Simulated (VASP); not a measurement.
Write the native input for VASP 6.6.1 that does the following.

| Quantity | Value |
| --- | --- |
| Task | relaxation of cell and atoms |
| Functional | LDA |
| Potentials or basis | VASP PAW LDA potentials, release 64 (Te, Hf_pv) |
| Cutoff | 600 eV |
| k mesh | 9 × 9 × 1 |
| Occupations | gaussian, width 0.03 eV |
| Spin | no spin polarisation |
| Further INCAR settings | ALGO = Normal; EDIFF = 1e-07; IBRION = 2; EDIFFG = -0.005; NSW = 90; ISIF = 3 |

The structure of HfTe2 lies in POSCAR:

```
HfTe2                                   
1.0
    3.8287636413      0.0000000002      0.0000000000
   -1.9143818252      3.3158065766      0.0000000000
    0.0000000000      0.0000000000     21.4782157400
  Te              Hf            
     2     1
Direct
     0.6666666699999979    0.3333333400000029    0.4171103128675113
     0.3333333300000021    0.6666666599999971    0.5828896871324888
     0.0000000000000000    0.0000000000000000    0.5000000000000000
```

One way to write it, as run:

INCAR

```
PREC = Accurate
ENCUT = 600
EDIFF = 1E-7
ISMEAR = 0
SIGMA = 0.03
LREAL = F
LASPH = T
NELM = 80
ALGO = Normal
ISIF = 3
LWAVE = F
LCHARG = F
IBRION = 2
NSW = 90
EDIFFG = -0.005
LATTICE_CONSTRAINTS = .TRUE. .TRUE. .FALSE.
```

KPOINTS

```
Automatic mesh
0
Gamma
  9 9 1
```

Potentials or basis: VASP PAW LDA potentials, release 64 (Te, Hf_pv).

Command:

```bash
$ cat potpaw_LDA.64/Te/POTCAR potpaw_LDA.64/Hf_pv/POTCAR > POTCAR
$ mpirun -np 1 vasp_std > vasp.out
```

It gave:

```
Largest force after relaxing : 0.004 eV/Å
Band gap on the k mesh       : none (metal or under the smearing width)
```

Caveat: the relaxation stopped at its first step, so nothing moved.

Run time: 100 s on 1 thread of Intel(R) Xeon(R) 6975P-C (Granite Rapids), with other jobs on the host, peak memory 0.37 GiB.
